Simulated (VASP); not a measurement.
# Ti3Sn in VASP: a series of runs, part 2 of 2

VASP 6.6.1. Earlier steps stand in the parts before.

### Step 3. Single point, r2SCAN+D3(BJ)

The input, POSCAR:

```
Ti3Sn
1.0
    2.8663800000     -5.2485500000      0.0000000000
    2.8663800000      5.2485500000      0.0000000000
    0.0000000000      0.0000000000      4.7414400000
Ti Sn
6 2
Direct
    0.1790700000      0.8209300000      0.7500000000
    0.8209300000      0.1790700000      0.2500000000
    0.1679900000      0.3144000000      0.7500000000
    0.3144000000      0.1679900000      0.2500000000
    0.8320100000      0.6856000000      0.2500000000
    0.6990800000      0.8359700000      0.7605500000
    0.6673000000      0.3327000000      0.7500000000
    0.3327000000      0.6673000000      0.2500000000
```

The input, INCAR.step1:

```
SYSTEM = Ti3Sn
ALGO = Normal
EDIFF = 1E-4
ENCUT = 520
GGA = PE
ISMEAR = 1
LASPH = .True.
LCHARG = .False.
LREAL = .False.
LWAVE = .True.
NBANDS = 60
NELM = 80
PREC = Accurate
SIGMA = 0.1
```

The input, INCAR.step2:

```
SYSTEM = Ti3Sn
ALGO = Normal
EDIFF = 1E-6
ENCUT = 520
ISIF = 2
ISMEAR = 1
ISTART = 1
IVDW = 12
LASPH = .True.
LCHARG = .False.
LMIXTAU = .True.
LREAL = .False.
LWAVE = .False.
METAGGA = R2SCAN
NBANDS = 60
NELM = 80
PREC = Accurate
SIGMA = 0.1
VDW_A1 = 0.49484001
VDW_A2 = 5.73083694
VDW_S6 = 1.0
VDW_S8 = 0.78981345
```

The input, KPOINTS:

```
Automatic mesh
0
Gamma
  3 3 4
  0 0 0.5
```

Potentials or basis: VASP PAW PBE potentials, release 64 (Ti_sv, Sn_d).

Launch:

```bash
$ cat potpaw_PBE.64/Ti_sv/POTCAR potpaw_PBE.64/Sn_d/POTCAR > POTCAR
$ cp INCAR.step1 INCAR
$ mpirun -np 1 vasp_std > vasp.out
$ cp INCAR.step2 INCAR
$ mpirun -np 1 vasp_std > vasp.out
```

OUTCAR:

```text
SYSTEM = Ti3Sn
   EDIFF = 1E-6
   ENCUT = 520
   ISIF = 2
   ISMEAR = 1
   ISTART = 1
   IVDW = 12
   LASPH = .True.
   LREAL = .False.
   METAGGA = R2SCAN
   NELM = 80
   PREC = Accurate
 IVDW          = 12

 ion  position               nearest neighbor table
   1  0.179  0.821  0.750-   8 2.87   8 2.87   7 2.87   7 2.87   6 2.92
   2  0.821  0.179  0.250-   7 2.87   7 2.87   8 2.87   8 2.87   6 2.92
   3  0.168  0.314  0.750-   6 2.72   4 2.83   4 2.83   7 2.93   8 2.97   8 2.97   7 3.05
   4  0.314  0.168  0.250-   5 2.77   3 2.83   3 2.83   8 2.93   7 2.97   7 2.97   8 3.05
   5  0.832  0.686  0.250-   6 2.76   4 2.77   6 2.84   8 2.93   7 2.97   7 2.97   8 3.05
   6  0.699  0.836  0.761-   3 2.72   5 2.76   5 2.84   7 2.91   2 2.92   1 2.92   8 2.97   8 3.05
                             7 3.08
   7  0.667  0.333  0.750-   2 2.87   2 2.87   1 2.87   1 2.87   6 2.91   3 2.93   4 2.97   4 2.97
                             5 2.97   5 2.97   3 3.05   6 3.08
   8  0.333  0.667  0.250-   1 2.87   1 2.87   2 2.87   2 2.87   4 2.93   5 2.93   3 2.97   3 2.97
                             6 2.97   6 3.05   4 3.05   5 3.05

  LATTYP: Found a base centered orthorhombic cell.
 ALAT       =     5.7327600000
 B/A-ratio  =     1.8310726421
 C/A-ratio  =     0.8270780566

  Lattice vectors:

 A1 = (   2.8663800000,  -5.2485500000,   0.0000000000)
 A2 = (   2.8663800000,   5.2485500000,   0.0000000000)
 A3 = (   0.0000000000,   0.0000000000,   4.7414400000)

Analysis of symmetry for initial positions (statically):
=====================================================================
 Subroutine PRICEL returns:
 Original cell was already a primitive cell.

 Routine SETGRP: Setting up the symmetry group for a
 base centered orthorhombic supercell.

 Subroutine GETGRP returns: Found  1 space group operations
 (whereof  1 operations were pure point group operations)
 out of a pool of  8 trial point group operations.

The static configuration has the point symmetry C_1 .

Analysis of symmetry for dynamics (positions and initial velocities):
=====================================================================
 Subroutine PRICEL returns:
 Original cell was already a primitive cell.

 Routine SETGRP: Setting up the symmetry group for a
 base centered orthorhombic supercell.

 Subroutine GETGRP returns: Found  1 space group operations
 (whereof  1 operations were pure point group operations)
 out of a pool of  8 trial point group operations.

The dynamic configuration has the point symmetry C_1 .

 Subroutine INISYM returns: Found  1 space group operations
 (whereof  1 operations are pure point group operations),
 and found     1 'primitive' translations

----------------------------------------------------------------------------------------

                                     Primitive cell

  volume of cell :     142.6637

  direct lattice vectors                    reciprocal lattice vectors
     2.866380000 -5.248550000  0.000000000     0.174436048 -0.095264406  0.000000000
     2.866380000  5.248550000  0.000000000     0.174436048  0.095264406  0.000000000
     0.000000000  0.000000000  4.741440000     0.000000000  0.000000000  0.210906391

  length of vectors
[... 53 lines left out ...]
 -0.333333  0.000000  0.125000      2.000000
 -0.000000  0.333333 -0.125000      2.000000
  0.000000 -0.333333 -0.125000      2.000000
  0.333333  0.333333  0.125000      2.000000
[... 10 lines left out ...]
 -0.333333  0.333333  0.375000      2.000000
  0.333333 -0.333333  0.375000      2.000000
   k-points           NKPTS =     18   k-points in BZ     NKDIM =     18   number of bands    NBANDS=     60
   number of dos      NEDOS =    301   number of ions     NIONS =      8
   total plane-waves  NPLWV =  82944
   dimension x,y,z NGX =    48 NGY =   48 NGZ =   36
   dimension x,y,z NGXF=    96 NGYF=   96 NGZF=   72
   ions per type =               6   2
   NGX,Y,Z   is equivalent  to a cutoff of  13.34, 13.34, 12.62 a.u.
   NGXF,Y,Z  is equivalent  to a cutoff of  26.69, 26.69, 25.24 a.u.
 SYSTEM =  Ti3Sn
   PREC   = accura    normal or accurate (medium, high low for compatibility)
   ISTART =      1    job   : 0-new  1-cont  2-samecut
   ICHARG =      0    charge: 1-file 2-atom 10-const
   ISPIN  =      1    spin polarized calculation?
   LNONCOLLINEAR =      F non collinear calculations
   LSORBIT =      F    spin-orbit coupling
   LASPH  =      T    aspherical Exc in radial PAW
   ENCUT  =  520.0 eV  38.22 Ry    6.18 a.u.  11.12 11.12  8.82*2*pi/ulx,y,z
   NELM   =     80;   NELMIN=  2; NELMDL=  0     # of ELM steps
   EDIFF  = 0.1E-05   stopping-criterion for ELM
   LREAL  =      F    real-space projection
   EDIFFG = 0.1E-04   stopping-criterion for IOM
   NSW    =      0    number of steps for IOM
   IBRION =     -1    ionic relax: 0-MD 1-quasi-New 2-CG
   NFREE  =      0    steps in history (QN), initial steepest desc. (CG)
   ISIF   =      2    stress and relaxation
   ISYM   =      2    0-nonsym 1-usesym 2-fastsym
   POTIM  = 0.5000    time-step for ionic-motion
   TEBEG  =    0.0;   TEEND  =   0.0 temperature during run
   PSTRESS=    0.0 pullay stress
   NELECT =     100.0000    total number of electrons
   NUPDOWN=      -1.0000    fix difference up-down
   EMIN   =  10.00;   EMAX   =-10.00  energy-range for DOS
   EFERMI =   0.00;   METHOD = LEGACY
   ISMEAR =     1;   SIGMA  =   0.10  broadening in eV -4-tet -1-fermi 0-gaus
   EFERMI_NEDOS =   21; number of points for ismear=-14 and -15
   IALGO  =     38    algorithm
   IMIX   =      4    mixing-type and parameters
     AMIX     =   0.40;   BMIX     =  1.00
     AMIX_MAG =   1.60;   BMIX_MAG =  1.00
  volume/ion in A,a.u.               =      17.83       120.34
  Fermi-wavevector in a.u.,A,eV,Ry     =   1.454243  2.748121 28.773918  2.114823
  Thomas-Fermi vector in A             =   2.571416
   LORBIT       =      0    0 simple, 1 ext, 2 COOP (PROOUT), +10 PAW based schemes
   METAGGA = R2SCAN    functional components
   LHFCALC =     F    Hartree Fock is set to
   AEXX    =    0.0000 exact exchange contribution
   IVDW    =    12    specifies the selected vdW correction
   LEPSILON=     F    determine dielectric tensor
   LRPA    =     F    only Hartree local field effects (RPA)
 non-spin polarized calculation
 Methfessel and Paxton  Order N= 1 SIGMA  =   0.10
  energy-cutoff  :      520.00
  volume of cell :      142.66
 maximum number of plane-waves:      3860
 NGX is ok and might be reduce to    48
   NGX = 23   NGY = 23   NGZ = 17

 number of electron      99.9999972 magnetization

 Free energy of the ion-electron system (eV)
  ---------------------------------------------------
  ext. energy  EPLUGINS =         0.00000000
  ---------------------------------------------------
  free energy    TOTEN  =      -129.76432616 eV

  energy without entropy =     -129.76802597  energy(sigma->0) =     -129.76555943

 E-fermi :   9.4559     XC(G=0): -12.6310

 val. band max:        9.4456291865   @ k =  -0.3333   0.3333   0.1250
 cond. band min:       9.4636162938   @ k =   0.3333   0.3333   0.1250
 fundamental gap:      0.0179871073
 Fermi energy:         9.4558662336

 k-point     1 :       0.0000    0.0000    0.1250
  band No.  band energies     occupation
      1     -49.6893      2.00000
      2     -49.6636      2.00000
      3     -49.5814      2.00000
      4     -49.5507      2.00000
      5     -49.5418      2.00000
      6     -49.4860      2.00000
[... 1123 lines left out ...]
     59      11.3522     -0.00000
     60      11.4287     -0.00000

------------------------ aborting loop because EDIFF is reached ----------------------------------------

 Edisp (eV)   -2.21800

 E8    (eV) :    -0.8485

  FORCE on cell =-STRESS in cart. coord.  units (eV):
  Direction    XX          YY          ZZ          XY          YZ          ZX
  --------------------------------------------------------------------------------------
  -------------------------------------------------------------------------------------
  Total      -2.17368    -1.31407    -2.42749     0.32596     0.01199    -0.14008
  in kB     -24.41143   -14.75760   -27.26178     3.66069     0.13471    -1.57311
  external pressure =      -22.14 kB  Pullay stress =        0.00 kB

 VOLUME and BASIS-vectors are now :
 -----------------------------------------------------------------------------
  energy-cutoff  :      520.00
  volume of cell :      142.66
      direct lattice vectors                 reciprocal lattice vectors
     2.866380000 -5.248550000  0.000000000     0.174436048 -0.095264406  0.000000000
     2.866380000  5.248550000  0.000000000     0.174436048  0.095264406  0.000000000
     0.000000000  0.000000000  4.741440000     0.000000000  0.000000000  0.210906391

 POSITION                                       TOTAL-FORCE (eV/Angst)
 -----------------------------------------------------------------------------------
      2.86638      3.36883      3.55608         0.035258     -0.163493      0.004181
      2.86638     -3.36883      1.18536         0.041146      0.107841      0.043605
      1.38271      0.76844      3.55608         0.201583     -0.063766      0.023880
      1.38271     -0.76844      1.18536        -0.001367      0.061037     -0.031628
      4.35005     -0.76844      1.18536        -0.013684     -0.016315      0.127077
      4.40004      0.71847      3.60610        -0.311919      0.203789     -0.270988
      2.86638     -1.75616      3.55608        -0.025114     -0.052515      0.000290
      2.86638      1.75616      1.18536         0.074097     -0.076579      0.103583
 -----------------------------------------------------------------------------------
    total drift:                               -0.000217     -0.000020     -0.000597

  FREE ENERGIE OF THE ION-ELECTRON SYSTEM (eV)
  ---------------------------------------------------
  free  energy   TOTEN  =      -131.9823254442 eV

  energy  without entropy=     -131.9860252526  energy(sigma->0) =     -131.98355871
```

It took 11 min on 1 thread of Intel Xeon Platinum 8488C (Sapphire Rapids), shared host; peak memory 0.36 GiB.

What came out:

```
Free energy                : -131.9823 eV
Pressure                   : -2.2 GPa
Largest force              : 0.461 eV/Å
Band gap on the k mesh     : zero (bands 50 and 51 overlap by 0.10 eV)
Dispersion energy per atom : -0.277 eV
```

Forces in eV/Å, atoms in the order of the input:
```
Ti   0.035 -0.163  0.004
Ti   0.041  0.108  0.044
Ti   0.202 -0.064  0.024
Ti  -0.001  0.061 -0.032
Ti  -0.014 -0.016  0.127
Ti  -0.312  0.204 -0.271
Sn  -0.025 -0.053  0.000
Sn   0.074 -0.077  0.104
```

Levels at points of the mesh, in eV from the Fermi level:
| k point | band 47 | band 48 | band 49 | band 50 | band 51 | band 52 | band 53 | band 54 |
| --- | --- | --- | --- | --- | --- | --- | --- | --- |
| (0.00, 0.00, 0.12) | -1.06 | -1.03 | -0.79 | -0.55 | 0.12 | 0.38 | 0.69 | 0.84 |

Caveat: the k points lie up to 0.42 Å⁻¹ apart; three body term missing; the PAW data sets were made with another functional, which shifts forces and pressure a little; spin-orbit coupling is left out, which moves the levels of the heavy elements.

The gap in the log of VASP goes by the Fermi energy; the results here count the filled bands.